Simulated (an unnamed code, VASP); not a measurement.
# HfS2 in two plane-wave programs, part 2 of 2

One calculation is typed for both programs; each brings its own data sets. How far apart do they land? Of the first pair: The cell is taken from a series of runs on this material, whose earlier steps may have relaxed, scaled, displaced or heated it; both programs get it as it stands.

VASP 6.6.1 and the unnamed code.

So far: The starting structure; VASP: relaxation of cell and atoms, PBE; the unnamed code: relaxation of cell and atoms, PBE; Comparison; the unnamed code: relaxation, PBE.

### 6. VASP: single point, PBE, start cell, pair 2

Level of this step: PBE; plane waves and PAW (Hf_pv, S) (VASP).

The same cell, functional and mesh now go to VASP, with its own data sets.

File INCAR:

```
SYSTEM = HfS2
PREC = Accurate
ENCUT = 400
EDIFF = 1E-06
NELM = 120
ISMEAR = 0
SIGMA = 0.01
LREAL = .FALSE.
ALGO = Normal
GGA = PE
NBANDS = 17
LASPH = .TRUE.
LORBIT = 11
LWAVE = .FALSE.
LCHARG = .FALSE.
ISIF = 2
GGA_COMPAT = .FALSE.
EFERMI = MIDGAP
KPAR = 2
```

File POSCAR:

```
HfS2
1.0
    3.6336450000      0.0000000000      0.0000000000
   -1.8168230000      3.1468290000      0.0000000000
    0.0000000000      0.0000000000      6.8271930000
Hf S
1 2
Direct
    0.0000000000      0.0000000000      0.0000000000
    0.6666666667      0.3333333333      0.7892130778
    0.3333333333      0.6666666667      0.2107869222
```

File KPOINTS:

```
Automatic mesh
0
Gamma
9 9 4
0 0 0
```

PAW data sets: Hf_pv and S (PBE family, release 64).

On the command line:

```bash
mpirun -np 2 vasp_std
```

Numbers of over 12 decimals in the logs are rounded to 6 here.

The log of the run:

```text
[... set-up lines as in an earlier step ...]
 entering main loop
       N       E                     dE             d eps       ncg     rms          rms(c)
DAV:   1     0.831340521647E+02    0.83134E+02   -0.95251E+03  1502   0.915E+02
DAV:   2    -0.195050600900E+02   -0.10264E+03   -0.10028E+03  1908   0.215E+02
DAV:   3    -0.247048598666E+02   -0.51998E+01   -0.51855E+01  1975   0.446E+01
DAV:   4    -0.247761174719E+02   -0.71258E-01   -0.71219E-01  2039   0.600E+00
[...]
DAV:  12    -0.229288332037E+02   -0.87946E-05   -0.35004E-05  1801   0.340E-02    0.411E-02
DAV:  13    -0.229288379543E+02   -0.47506E-05   -0.11002E-05  1663   0.191E-02    0.151E-02
DAV:  14    -0.229288385840E+02   -0.62965E-06   -0.14478E-06  1698   0.831E-03
   1 F= -.22928839E+02 E0= -.22928839E+02  d E =0.000000E+00
```

From OUTCAR (step 6):

```text
  Total        0.3930400      0.3930400      0.3307927     -0.0000001      0.0000000     -0.0000000
  in kB        8.0665811      8.0665817      6.7890448     -0.0000013      0.0000000     -0.0000000
  external PRESSURE =       7.6407358 kB  Pullay stress =       0.0000000 kB

 POSITION                                       TOTAL-FORCE (eV/Angst)
 -----------------------------------------------------------------------------------
      0.00000      0.00000      0.00000         0.000000      0.000000      0.000000
      1.81682      1.04894      5.38811        -0.000000      0.000000     -0.121727
     -0.00000      2.09789      1.43908         0.000000     -0.000000      0.121727
 -----------------------------------------------------------------------------------
    total drift:                               -0.000000      0.000000      0.000000

  FREE ENERGIE OF THE ION-ELECTRON SYSTEM (eV)
  ---------------------------------------------------
  free  energy   TOTEN  =       -22.9288385840 eV

  energy  without entropy=      -22.9288385840  energy(sigma->0) =      -22.92883858

[... 1 part as in an earlier step ...]

[... 2 further parts left out ...]
[key lines of the parts left out:]
E-fermi :   2.4372
```

The run ends at a pressure of 0.76 GPa, with forces up to 0.12 eV/Å.

### 7. Differences

What differs besides the data sets and the points named for the pairs above, as far as they apply: fixed occupations in the unnamed code, narrow Gaussian smearing in VASP; the data sets hold 38 valence electrons in the unnamed code (on its default PAW (the set named soft_2) files) and 22 in VASP; the cutoff is 420 eV in the unnamed code and 400 eV in VASP. Total energies have different zeros and are not compared.

Forces (eV/Å; atoms numbered as in POSCAR):

| atom | unnamed code x, y, z | VASP x, y, z |
| --- | --- | --- |
| Hf1 | 0.000, 0.000, 0.000 | 0.000, 0.000, 0.000 |
| S2 | 0.000, 0.000, -0.185 | 0.000, 0.000, -0.122 |
| S3 | 0.000, 0.000, 0.185 | 0.000, 0.000, 0.122 |

The forces differ by 30 meV/Å r.m.s., which is 52.3 % of the r.m.s. force of 0.057 eV/Å (both taken over all components).

### 8. Further runs

Further runs change the set-up of one program: the unnamed code's method, potentials or start, or VASP's data sets, cutoff or form of LDA. The table gives that difference for each run.

```
                                                       run  r.m.s. force difference (meV/Å)
                                                  as above                               30
VASP with the data sets Hf_sv and S and a cutoff of 520 eV                               24
```

### 9. The unnamed code: relaxation, PBE

The two programs are compared at the cell with which this relaxation starts, whose forces are those of its first step. The cell compared in this pair holds 80.44 Å³, against 78.07 Å³ for the pair before.

The structure compared here is the start of the unnamed-code relaxation; VASP solves that cell, so the two are compared at the walk's first step.

File input.yaml:

```yaml
crystal:
  lattice:
    - [3.6701668504, 0.0, 0.0]
    - [-1.8350834252, 3.1784577286, 0.0]
    - [0.0, 0.0, 6.8958125118]
  atoms:
    - { symbol: Hf, position: [0.0, 0.0, 0.0] }
    - { symbol: S, position: [0.6666666667, 0.3333333333, 0.789213064] }
    - { symbol: S, position: [0.3333333333, 0.6666666667, 0.210786936] }
kpoints:
  mp_grid: { grid: [9, 9, 4] }
hamiltonian:
  xc: pbe
scf:
  occupations: { method: fixed }
output:
  forces: true
  stress: true
  eigenvalues: true
relax:
  adjacent_minimum: "off"
  f_tol: 0.001
  max_steps: 60
  cell: { stress_tol: 0.01, fix: [volume] }
```

On the command line:

```bash
dft run input.yaml --threads 8 --pin off --max-ram 14336MiB --backend cpu --events-out ev --progress --plain --runs-dir out
```

The log of the run:

```text
[...]
Crystal: 3 atoms, lattice volume = 80.443 Å³
Basis set: ecut = 420 eV, 1523 PW (Γ), exchange–correlation on 50×50×96 points (8 copies of the dense FFT grid, shifted against one another)
Bands: 23, of which v1, the nominal top of the filled ones, is band 19 counted from 1 (18 counted from 0)
Symmetry: 12 space group operations
[...]
k-points: 43 of 324
[...]
k-point 42: bands = [... 15 lower, 2.9686, 4.5684, 4.5771, 4.5771, 9.1605, 9.9145, 9.9145, 12.3855]
--- Relaxed structure (6 steps of the walk, 6 accepted, 1 SCFs on fresh bases) ---
[...]
cell:  # Å, volume = 80.4429 Å³
    - [3.652470, 0.0, 0.0]
    - [-1.826235, 3.163132, 0]
    - [0.0, 0, 6.962797]
  atoms:
    - { symbol: Hf, position: [0, 0, 0] }
    - { symbol: S, position: [0.666667, 0.333333, 0.792287] }
    - { symbol: S, position: [0.333333, 0.666667, 0.207713] }
[key lines of the parts left out:]
SCF converged after 7 iterations
Free energy (F): -17530.212298 eV
Fermi energy:    6.359656 eV
P = ⅓ Tr σ = -0.0242 GPa (-0.242 kbar)
```

Wall time 2.2 s (8 threads of AMD EPYC 9R45 (Zen 5), shared host); peak memory 0.57 GiB.

### 10. VASP: single point, PBE, start cell, pair 3

The same cell, functional and mesh now go to VASP, with its own data sets.

INCAR is that of step 6.

File POSCAR:

```
HfS2
1.0
    3.6701670000      0.0000000000      0.0000000000
   -1.8350830000      3.1784580000      0.0000000000
    0.0000000000      0.0000000000      6.8958130000
Hf S
1 2
Direct
    0.0000000000      0.0000000000      0.0000000000
    0.6666666667      0.3333333333      0.7892130340
    0.3333333333      0.6666666667      0.2107869660
```

KPOINTS is that of step 6.

On the command line:

```bash
mpirun -np 2 vasp_std
```

The log of the run:

```text
[... set-up lines as in an earlier step ...]
 entering main loop
       N       E                     dE             d eps       ncg     rms          rms(c)
DAV:   1     0.805709051973E+02    0.80571E+02   -0.95920E+03  1542   0.916E+02
DAV:   2    -0.197348748189E+02   -0.10031E+03   -0.96974E+02  1892   0.211E+02
DAV:   3    -0.247885301395E+02   -0.50537E+01   -0.50389E+01  2018   0.437E+01
DAV:   4    -0.248577368262E+02   -0.69207E-01   -0.69164E-01  2036   0.587E+00
[...]
DAV:  12    -0.229223846322E+02   -0.10012E-04   -0.34339E-05  1800   0.328E-02    0.382E-02
DAV:  13    -0.229223892509E+02   -0.46187E-05   -0.12092E-05  1717   0.196E-02    0.134E-02
DAV:  14    -0.229223896260E+02   -0.37507E-06   -0.13565E-06  1700   0.810E-03
   1 F= -.22922390E+02 E0= -.22922390E+02  d E =0.000000E+00
```

From OUTCAR (step 10):

```text
  Total       -0.8876507     -0.8876508     -0.7182262     -0.0000001     -0.0000000     -0.0000000
  in kB      -17.6792934    -17.6792949    -14.3048745     -0.0000028     -0.0000000     -0.0000000
  external PRESSURE =     -16.5544876 kB  Pullay stress =       0.0000000 kB

 POSITION                                       TOTAL-FORCE (eV/Angst)
 -----------------------------------------------------------------------------------
      0.00000      0.00000      0.00000         0.000000      0.000000      0.000000
      1.83508      1.05949      5.44227         0.000000     -0.000000      0.237966
      0.00000      2.11897      1.45355        -0.000000      0.000000     -0.237966
 -----------------------------------------------------------------------------------
    total drift:                               -0.000000      0.000000     -0.000000

  FREE ENERGIE OF THE ION-ELECTRON SYSTEM (eV)
  ---------------------------------------------------
  free  energy   TOTEN  =       -22.9223896260 eV

  energy  without entropy=      -22.9223896260  energy(sigma->0) =      -22.92238963

[... 1 part as in an earlier step ...]

[... 2 further parts left out ...]
[key lines of the parts left out:]
E-fermi :   2.2129
```

The run ends at a pressure of -1.66 GPa, with forces up to 0.24 eV/Å.

### 11. Side by side

What differs besides the data sets and the points named for the pairs above, as far as they apply: the data sets hold 38 valence electrons in the unnamed code (on its default PAW (the set named soft_2) files) and 22 in VASP. Total energies have different zeros and are not compared.

Forces (eV/Å; atoms numbered as in POSCAR):

```
atom       unnamed x, y, z          VASP x, y, z
 Hf1   0.000, 0.000, 0.000   0.000, 0.000, 0.000
  S2   0.000, 0.000, 0.175   0.000, 0.000, 0.238
  S3  0.000, 0.000, -0.175  0.000, 0.000, -0.238
```

The forces differ by 30 meV/Å r.m.s., which is 26.6 % of the r.m.s. force of 0.112 eV/Å (both taken over all components).

### 12. Outcome

| Item | Value |
| --- | --- |
| difference in volume (relaxation of cell and atoms, PBE) | 0.55 % |
| r.m.s. force difference (single point, PBE, start cell, pair 2) | 30 meV/Å |
| r.m.s. force difference (single point, PBE, start cell, pair 3) | 30 meV/Å |

The r.m.s. force difference is 30 meV/Å (single point, PBE, start cell, pair 2), beyond the 12 meV/Å picked in this series as the mark of a large difference. The data sets hold unlike numbers of valence electrons (38 in the unnamed code and 22 in VASP), so part of the differences may come from the potentials. For single point, PBE, start cell, pair 2, no further run moves any of the tabulated differences by more than a quarter of its size. What causes the difference of the single point, PBE, start cell, pair 3 pair stays open here. 2 further pairs of this series are not shown here. How closely two codes agree says nothing of how well the functional describes the real material.

[Lines on the potential files, build, host, timing and source positions are cut from VASP's logs without a mark.]

[Logs are printed without paths, hosts, clocks, repeated set-up lines and the standing remarks that a program may print on its own settings, such as how far it seeks lower states.]

[Hosts, paths, dates, database ids (printed as entryN), source tags and the programs' standing remarks are cut or masked in the printed files.]

[VASP runs that did not converge can be left out without a line of their own.]
